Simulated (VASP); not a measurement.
Input of a VASP 6.6.1 run:

The input INCAR:

```
  ALGO = Normal
  EDIFF = 1E-8
  ENCUT = 520
  GGA = PS
  ISIF = 2
  ISMEAR = -1
  LASPH = T
  LCHARG = F
  LEFG = T
  LREAL = F
  LWAVE = F
  NBANDS = 18
  NELM = 100
  PREC = Accurate
  SIGMA = 0.05
```

KPOINTS

```
k-points
0
Gamma
  12 12 12
```

File POSCAR:

```
CdAg
1.0
    3.3410632042      0.0000000000      0.0000000000
    0.0000000000      3.3410632042      0.0000000000
    0.0000000000      0.0000000000      3.3410632042
Cd Ag
1 1
Direct
    0.5000000000      0.5000000000      0.5000000000
    0.0000000000      0.0000000000      0.0000000000
```

Potentials or basis: VASP PAW PBE potentials, release 64 (Cd, Ag).

Run with:

```bash
$ cat potpaw_PBE.64/Cd/POTCAR potpaw_PBE.64/Ag/POTCAR > POTCAR
$ mpirun -np 1 vasp_std > vasp.out
```

(1) Estimate the pressure.

(2) Predict the band gap on the k mesh.

## Answers

(1) -2.2 GPa.

(2) zero (an odd number of electrons rules out a gap without spin polarisation).

Caveat: the PAW data sets were made with another functional, which shifts forces and pressure a little.

The VASP run behind this (2 atoms in its input) took 67 s of wall time on one MPI rank of Intel Xeon 8259CL. The host was shared with other jobs, which can slow a run.
